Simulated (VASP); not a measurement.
# Rb2ScTlBr6 (P1) in VASP: single point with PBEsol

Aim: the single point of Rb2ScTlBr6 with PBEsol.

Program: VASP 6.6.1. These are calculated values, not measurements. Logs are shortened: lines on timing, memory, paths and dates and some standing lists are left out, and cuts for length are marked.

## (1) The cell of the first run

The typed cell holds 20 atoms: a = 14.772 Å, b = 14.772 Å, c = 14.772 Å, α = 33.56°, β = 33.56°, γ = 33.56°.

## (2) Single point, PBEsol

INCAR

```
PREC = Accurate ; ENCUT = 520
EDIFF = 1E-7 ; ISMEAR = -1
SIGMA = 0.24 ; LREAL = Auto
LASPH = True ; NELM = 80
ALGO = Normal ; ISIF = 2
LWAVE = False ; LCHARG = False
GGA = PS ; NBANDS = 100
```

KPOINTS

```
regular mesh
0
Gamma
  2 2 2
```

POSCAR

```
Rb2ScTlBr6
1.0
   12.0616650000      6.0308320000      6.0308320000
    6.0308320000     12.0616650000      6.0308320000
    6.0308320000      6.0308320000     12.0616650000
Rb Sc Tl Br
4 2 2 12
Direct
    0.4826987029      0.3021266327      0.2823946985
    0.0774064040      0.0965911501      0.2081180320
    0.9962182115      0.8588408375      0.8042049357
    0.6370347968      0.6974244643      0.5631809858
   -0.0179121192      0.0402887960     -0.0198853126
    0.4551444834      0.5153020105      0.5102280846
    0.1948694631      0.2643457692      0.2947893249
    0.6634076193      0.7872545241      0.8020120211
    0.8872531204      0.2669573835      0.4383267449
    0.4184538697      0.4303096117      0.7768620697
    0.6942615094      0.0767680387      0.1143747839
    0.4778652320      0.7901106548      0.3748280562
    0.0939174111      0.7273788252      0.0679011046
    0.1076054038      0.1312008176      0.6423574024
    0.3730248406      0.8539865917      0.8480835929
    0.9754291863      0.8002626712      0.3288352581
    0.0722744881      0.7267280271      0.6726558948
    0.8716043924      0.3262568426      0.9324251778
    0.6721708831      0.2078237523      0.4946663825
    0.6247023173      0.6265262776      0.1504394750
```

Potentials or basis: VASP PAW PBE potentials, release 64 (Rb_sv, Sc_sv, Tl_d, Br).

Started as:

```bash
cat potpaw_PBE.64/Rb_sv/POTCAR potpaw_PBE.64/Sc_sv/POTCAR potpaw_PBE.64/Tl_d/POTCAR potpaw_PBE.64/Br/POTCAR > POTCAR
mpirun -np 1 vasp_std > vasp.out
```

OUTCAR:

```text
PREC = Accurate
   ENCUT = 520
   EDIFF = 1E-7
   ISMEAR = -1
   LREAL = Auto
   LASPH = True
   NELM = 80
   ISIF = 2
   GGA = PS

 ion  position               nearest neighbor table
   1  0.483  0.302  0.282-  11 3.24  18 3.27   5 3.96  14 4.15  16 4.28  15 4.29   7 4.57   4 4.72
                             8 4.94   4 5.53   2 5.71
   2  0.077  0.097  0.208-  19 3.07   9 3.51  17 3.78  18 4.21  20 4.23  16 4.26   3 5.40   1 5.71

   3  0.996  0.859  0.804-  17 2.81   9 3.49  14 3.61  13 3.62  10 3.66  12 3.92  11 4.22   7 4.30
                             6 4.57   7 4.97   4 5.32   2 5.40
   4  0.637  0.697  0.563-  15 3.48  11 3.56  16 3.79  12 3.79  13 4.07  14 4.16   1 4.72   7 4.95
                             3 5.32   1 5.53
   5  0.982  0.040  0.980-  11 2.49  18 2.54  13 2.57  14 2.77  16 2.90  15 2.90   1 3.96
   6  0.455  0.515  0.510-  10 2.59  19 2.68  20 2.71  17 2.82  12 2.87   3 4.57
   7  0.195  0.264  0.295-  14 2.87   9 2.99   3 4.30   1 4.57   4 4.95   3 4.97
   8  0.663  0.787  0.802-  15 3.01  20 3.07   1 4.94
   9  0.887  0.267  0.438-   7 2.99   3 3.49   2 3.51
  10  0.418  0.430  0.777-   6 2.59   3 3.66
  11  0.694  0.077  0.114-   5 2.49   1 3.24   4 3.56   3 4.22
  12  0.478  0.790  0.375-   6 2.87   4 3.79   3 3.92
  13  0.094  0.727  0.068-   5 2.57   3 3.62   4 4.07
  14  0.108  0.131  0.642-   5 2.77   7 2.87   3 3.61   1 4.15   4 4.16
  15  0.373  0.854  0.848-   5 2.90   8 3.01   4 3.48   1 4.29
  16  0.975  0.800  0.329-   5 2.90   4 3.79   2 4.26   1 4.28
  17  0.072  0.727  0.673-   3 2.81   6 2.82   2 3.78
  18  0.872  0.326  0.932-   5 2.54   1 3.27   2 4.21
  19  0.672  0.208  0.495-   6 2.68   2 3.07
  20  0.625  0.627  0.150-   6 2.71   8 3.07   2 4.23

  LATTYP: Found a trigonal (rhomboedric) cell.
 ALAT       =    14.7724619409
 COS(alpha) =     0.8333332965

  Lattice vectors:

 A1 = (  12.0616650000,   6.0308320000,   6.0308320000)
 A2 = (   6.0308320000,  12.0616650000,   6.0308320000)
 A3 = (   6.0308320000,   6.0308320000,  12.0616650000)

Analysis of symmetry for initial positions (statically):
=====================================================================
 Subroutine PRICEL returns:
 Original cell was already a primitive cell.

 Routine SETGRP: Setting up the symmetry group for a
 trigonal (rhombohedral) supercell.

 Subroutine GETGRP returns: Found  1 space group operations
 (whereof  1 operations were pure point group operations)
 out of a pool of 12 trial point group operations.

The static configuration has the point symmetry C_1 .

Analysis of symmetry for dynamics (positions and initial velocities):
=====================================================================
 Subroutine PRICEL returns:
 Original cell was already a primitive cell.

 Routine SETGRP: Setting up the symmetry group for a
 trigonal (rhombohedral) supercell.

 Subroutine GETGRP returns: Found  1 space group operations
 (whereof  1 operations were pure point group operations)
 out of a pool of 12 trial point group operations.

The dynamic configuration has the point symmetry C_1 .

 Subroutine INISYM returns: Found  1 space group operations
 (whereof  1 operations are pure point group operations),
 and found     1 'primitive' translations

----------------------------------------------------------------------------------------

                                     Primitive cell

  volume of cell :     877.3883

  direct lattice vectors                    reciprocal lattice vectors
    12.061665000  6.030832000  6.030832000     0.124360932 -0.041453642 -0.041453642
     6.030832000 12.061665000  6.030832000    -0.041453642  0.124360932 -0.041453642
     6.030832000  6.030832000 12.061665000    -0.041453642 -0.041453642  0.124360932

  length of vectors
    14.772461941 14.772461941 14.772461941     0.137486182  0.137486182  0.137486182

  position of ions in fractional coordinates (direct lattice)
     0.482698703  0.302126633  0.282394698
     0.077406404  0.096591150  0.208118032
     0.996218212  0.858840837  0.804204936
     0.637034797  0.697424464  0.563180986
     0.982087881  0.040288796  0.980114687
     0.455144483  0.515302011  0.510228085
[... 12 lines left out ...]
     0.672170883  0.207823752  0.494666383
     0.624702317  0.626526278  0.150439475

  ion indices of the primitive-cell ions
   primitive index   ion index
                 1           1
                 2           2
                 3           3
                 4           4
                 5           5
                 6           6
[... 12 lines left out ...]
                19          19
                20          20

----------------------------------------------------------------------------------------

 KPOINTS: regular mesh

Automatic generation of k-mesh.
 Grid dimensions read from file:
 generate k-points for:    2    2    2

 Generating k-lattice:

  Cartesian coordinates                     Fractional coordinates (reciprocal lattice)
     0.062180466 -0.020726821 -0.020726821     0.500000000 -0.000000000  0.000000000
    -0.020726821  0.062180466 -0.020726821    -0.000000000  0.500000000  0.000000000
    -0.020726821 -0.020726821  0.062180466     0.000000000  0.000000000  0.500000000

  Length of vectors
     0.068743091  0.068743091  0.068743091

  Shift w.r.t. Gamma in fractional coordinates (k-lattice)
     0.000000000  0.000000000  0.000000000

 Subroutine IBZKPT returns following result:
 ===========================================

 Found      8 irreducible k-points:

 Following reciprocal coordinates:
            Coordinates               Weight
  0.000000  0.000000  0.000000      1.000000
  0.500000  0.000000  0.000000      1.000000
  0.000000  0.500000  0.000000      1.000000
  0.000000  0.000000  0.500000      1.000000
  0.500000  0.500000  0.000000      1.000000
  0.500000  0.000000  0.500000      1.000000
  0.000000  0.500000  0.500000      1.000000
  0.500000  0.500000  0.500000      1.000000
   k-points           NKPTS =      8   k-points in BZ     NKDIM =      8   number of bands    NBANDS=    100
   number of dos      NEDOS =    301   number of ions     NIONS =     20
   total plane-waves  NPLWV = ******
   dimension x,y,z NGX =   112 NGY =  112 NGZ =  112
   dimension x,y,z NGXF=   224 NGYF=  224 NGZF=  224
   ions per type =               4   2   2  12
   NGX,Y,Z   is equivalent  to a cutoff of  12.60, 12.60, 12.60 a.u.
   NGXF,Y,Z  is equivalent  to a cutoff of  25.21, 25.21, 25.21 a.u.
 SYSTEM =  unknown system
   PREC   = accura    normal or accurate (medium, high low for compatibility)
   ISTART =      0    job   : 0-new  1-cont  2-samecut
   ICHARG =      2    charge: 1-file 2-atom 10-const
   ISPIN  =      1    spin polarized calculation?
   LNONCOLLINEAR =      F non collinear calculations
   LSORBIT =      F    spin-orbit coupling
   LASPH  =      T    aspherical Exc in radial PAW
   ENCUT  =  520.0 eV  38.22 Ry    6.18 a.u.  27.47 27.47 27.47*2*pi/ulx,y,z
   NELM   =     80;   NELMIN=  2; NELMDL= -5     # of ELM steps
   EDIFF  = 0.1E-06   stopping-criterion for ELM
   LREAL  =      T    real-space projection
   EDIFFG = 0.1E-05   stopping-criterion for IOM
   NSW    =      0    number of steps for IOM
   IBRION =     -1    ionic relax: 0-MD 1-quasi-New 2-CG
   NFREE  =      0    steps in history (QN), initial steepest desc. (CG)
   ISIF   =      2    stress and relaxation
   ISYM   =      2    0-nonsym 1-usesym 2-fastsym
   POTIM  = 0.5000    time-step for ionic-motion
   TEBEG  =    0.0;   TEEND  =   0.0 temperature during run
   PSTRESS=    0.0 pullay stress
   NELECT =     168.0000    total number of electrons
   NUPDOWN=      -1.0000    fix difference up-down
   EMIN   =  10.00;   EMAX   =-10.00  energy-range for DOS
   EFERMI =   0.00;   METHOD = LEGACY
   ISMEAR =    -1;   SIGMA  =   0.24  broadening in eV -4-tet -1-fermi 0-gaus
   EFERMI_NEDOS =   21; number of points for ismear=-14 and -15
   IALGO  =     38    algorithm
   IMIX   =      4    mixing-type and parameters
     AMIX     =   0.40;   BMIX     =  1.00
     AMIX_MAG =   1.60;   BMIX_MAG =  1.00
  volume/ion in A,a.u.               =      43.87       296.05
  Fermi-wavevector in a.u.,A,eV,Ry     =   0.943584  1.783116 12.113962  0.890351
  Thomas-Fermi vector in A             =   2.071306
   LORBIT       =      0    0 simple, 1 ext, 2 COOP (PROOUT), +10 PAW based schemes
   GGA     = PS    functional components
   LHFCALC =     F    Hartree Fock is set to
   AEXX    =    0.0000 exact exchange contribution
   IVDW    =     0    specifies the selected vdW correction
   LEPSILON=     F    determine dielectric tensor
   LRPA    =     F    only Hartree local field effects (RPA)
 non-spin polarized calculation
  energy-cutoff  :      520.00
  volume of cell :      877.39
 maximum number of plane-waves:     23632
 NGX is ok and might be reduce to   112
   NGX = 55   NGY = 55   NGZ = 55

 number of electron     167.9999998 magnetization

 Free energy of the ion-electron system (eV)
  ---------------------------------------------------
  ext. energy  EPLUGINS =         0.00000000
  ---------------------------------------------------
  free energy    TOTEN  =       -71.63187932 eV

  energy without entropy =      -71.47262704  energy(sigma->0) =      -71.55225318

 E-fermi :   0.2619     XC(G=0):  -6.9258

 val. band max:       -0.8280049465   @ k =   0.5000   0.5000   0.5000
 cond. band min:       1.4547927130   @ k =   0.0000   0.0000   0.0000
 fundamental gap:      2.2827976595
 Fermi energy:         0.2618599502

 k-point     1 :       0.0000    0.0000    0.0000
  band No.  band energies     occupation
      1     -50.4857      2.00000
      2     -50.2244      2.00000
      3     -29.2163      2.00000
      4     -29.1571      2.00000
      5     -29.0659      2.00000
      6     -28.9575      2.00000
[... 88 lines left out ...]
     95       2.6491      0.00010
     96       2.7288      0.00007

 k-point     2 :       0.5000    0.0000    0.0000
  band No.  band energies     occupation
      1     -50.4857      2.00000
      2     -50.2244      2.00000
      3     -29.2163      2.00000
      4     -29.1571      2.00000
      5     -29.0659      2.00000
      6     -28.9575      2.00000
[... 88 lines left out ...]
     95       2.7699      0.00006
     96       3.0094      0.00002

 k-point     3 :       0.0000    0.5000    0.0000
  band No.  band energies     occupation
      1     -50.4857      2.00000
      2     -50.2244      2.00000
      3     -29.2163      2.00000
      4     -29.1571      2.00000
      5     -29.0659      2.00000
      6     -28.9575      2.00000
[... 88 lines left out ...]
     95       2.8768      0.00004
     96       2.9729      0.00002

 k-point     4 :       0.0000    0.0000    0.5000
  band No.  band energies     occupation
      1     -50.4857      2.00000
      2     -50.2244      2.00000
      3     -29.2163      2.00000
      4     -29.1571      2.00000
      5     -29.0659      2.00000
      6     -28.9575      2.00000
[... 88 lines left out ...]
     95       2.7816      0.00006
     96       2.9858      0.00002

 k-point     5 :       0.5000    0.5000    0.0000
  band No.  band energies     occupation
      1     -50.4857      2.00000
      2     -50.2244      2.00000
      3     -29.2163      2.00000
      4     -29.1571      2.00000
      5     -29.0659      2.00000
      6     -28.9575      2.00000
[... 88 lines left out ...]
     95       2.7228      0.00007
     96       2.9678      0.00003

 k-point     6 :       0.5000    0.0000    0.5000
  band No.  band energies     occupation
      1     -50.4857      2.00000
      2     -50.2244      2.00000
      3     -29.2163      2.00000
      4     -29.1571      2.00000
      5     -29.0659      2.00000
      6     -28.9575      2.00000
[... 88 lines left out ...]
     95       2.7703      0.00006
     96       2.9345      0.00003

 k-point     7 :       0.0000    0.5000    0.5000
  band No.  band energies     occupation
      1     -50.4857      2.00000
      2     -50.2244      2.00000
      3     -29.2163      2.00000
      4     -29.1571      2.00000
      5     -29.0659      2.00000
      6     -28.9575      2.00000
[... 88 lines left out ...]
     95       2.7564      0.00006
     96       3.0000      0.00002

 k-point     8 :       0.5000    0.5000    0.5000
  band No.  band energies     occupation
      1     -50.4857      2.00000
      2     -50.2244      2.00000
      3     -29.2163      2.00000
      4     -29.1571      2.00000
      5     -29.0659      2.00000
      6     -28.9575      2.00000
[... 88 lines left out ...]
     95       2.5001      0.00018
     96       2.7546      0.00006
 [bands above 96 left out]

------------------------ aborting loop because EDIFF is reached ----------------------------------------

  FORCE on cell =-STRESS in cart. coord.  units (eV):
  Direction    XX          YY          ZZ          XY          YZ          ZX
  --------------------------------------------------------------------------------------
  -------------------------------------------------------------------------------------
  Total       -3.5828442     -3.1584105     -3.8644215      2.3277216     -0.8453430      0.7287864
  in kB       -6.5425442     -5.7674962     -7.0567256      4.2505955     -1.5436601      1.3308189
  external PRESSURE =      -6.4555887 kB  Pullay stress =       0.0000000 kB

 VOLUME and BASIS-vectors are now :
 -----------------------------------------------------------------------------
  energy-cutoff  :      520.00
  volume of cell :      877.39
      direct lattice vectors                 reciprocal lattice vectors
    12.061665000  6.030832000  6.030832000     0.124360932 -0.041453642 -0.041453642
     6.030832000 12.061665000  6.030832000    -0.041453642  0.124360932 -0.041453642
     6.030832000  6.030832000 12.061665000    -0.041453642 -0.041453642  0.124360932

 POSITION                                       TOTAL-FORCE (eV/Angst)
 -----------------------------------------------------------------------------------
      9.34730      8.25830      8.13930        -0.311901      0.269991      0.311564
      2.77130      2.88700      3.55960         0.329795     -0.013923      0.008719
     22.04560     21.21710     20.88760         0.367467      1.019681      1.045099
     15.28620     15.65040     14.84080        -0.026846     -0.081185     -0.147517
     17.99950     12.31966     17.98760         1.126432     -1.293470      0.134829
     11.67460     12.03740     12.00680         0.969586      1.184343      0.580698
[... 12 lines left out ...]
     12.34410      9.54370     11.27360        -1.361407     -0.228902      0.732359
     12.22070     12.23170      9.36050        -0.416635      0.434172      0.263813
 -----------------------------------------------------------------------------------
    total drift:                                0.005402     -0.005855      0.001518

  FREE ENERGIE OF THE ION-ELECTRON SYSTEM (eV)
  ---------------------------------------------------
  free  energy   TOTEN  =       -71.6318793160 eV

  energy  without entropy=      -71.4726270378  energy(sigma->0) =      -71.55225318
```

Wall time 2 h (1 thread of Intel Xeon Platinum 8488C (Sapphire Rapids), shared host); peak memory 2.4 GiB.

Results:

```yaml
Free_energy: -71.6319 eV
Pressure: -0.6 GPa
Largest_force: 2.634 eV/Å
Band_gap_on_the_k_mesh: 2.28 eV
```

Forces on the atoms (eV/Å):
```
Rb  -0.312  0.270  0.312
Rb   0.330 -0.014  0.009
Rb   0.367  1.020  1.045
Rb  -0.027 -0.081 -0.148
Sc   1.126 -1.293  0.135
Sc   0.970  1.184  0.581
Tl  -0.159 -0.141 -0.754
Tl   0.345  0.109 -0.195
Br   0.450  0.312 -0.025
Br  -0.187 -0.701  0.092
Br  -0.890  0.506  0.079
Br  -0.236 -0.089 -0.421
Br   0.162 -1.131 -0.190
Br   0.095  0.384  0.714
Br  -0.090  0.413 -0.018
Br  -0.282  0.632 -0.224
Br  -0.003 -1.791 -1.931
Br   0.118  0.207 -0.057
Br  -1.361 -0.229  0.732
Br  -0.417  0.434  0.264
```

Caveat: the k points lie up to 0.43 Å⁻¹ apart; the PAW data sets were made with another functional, which shifts forces and pressure a little; spin-orbit coupling is left out, which moves the levels of the heavy elements.
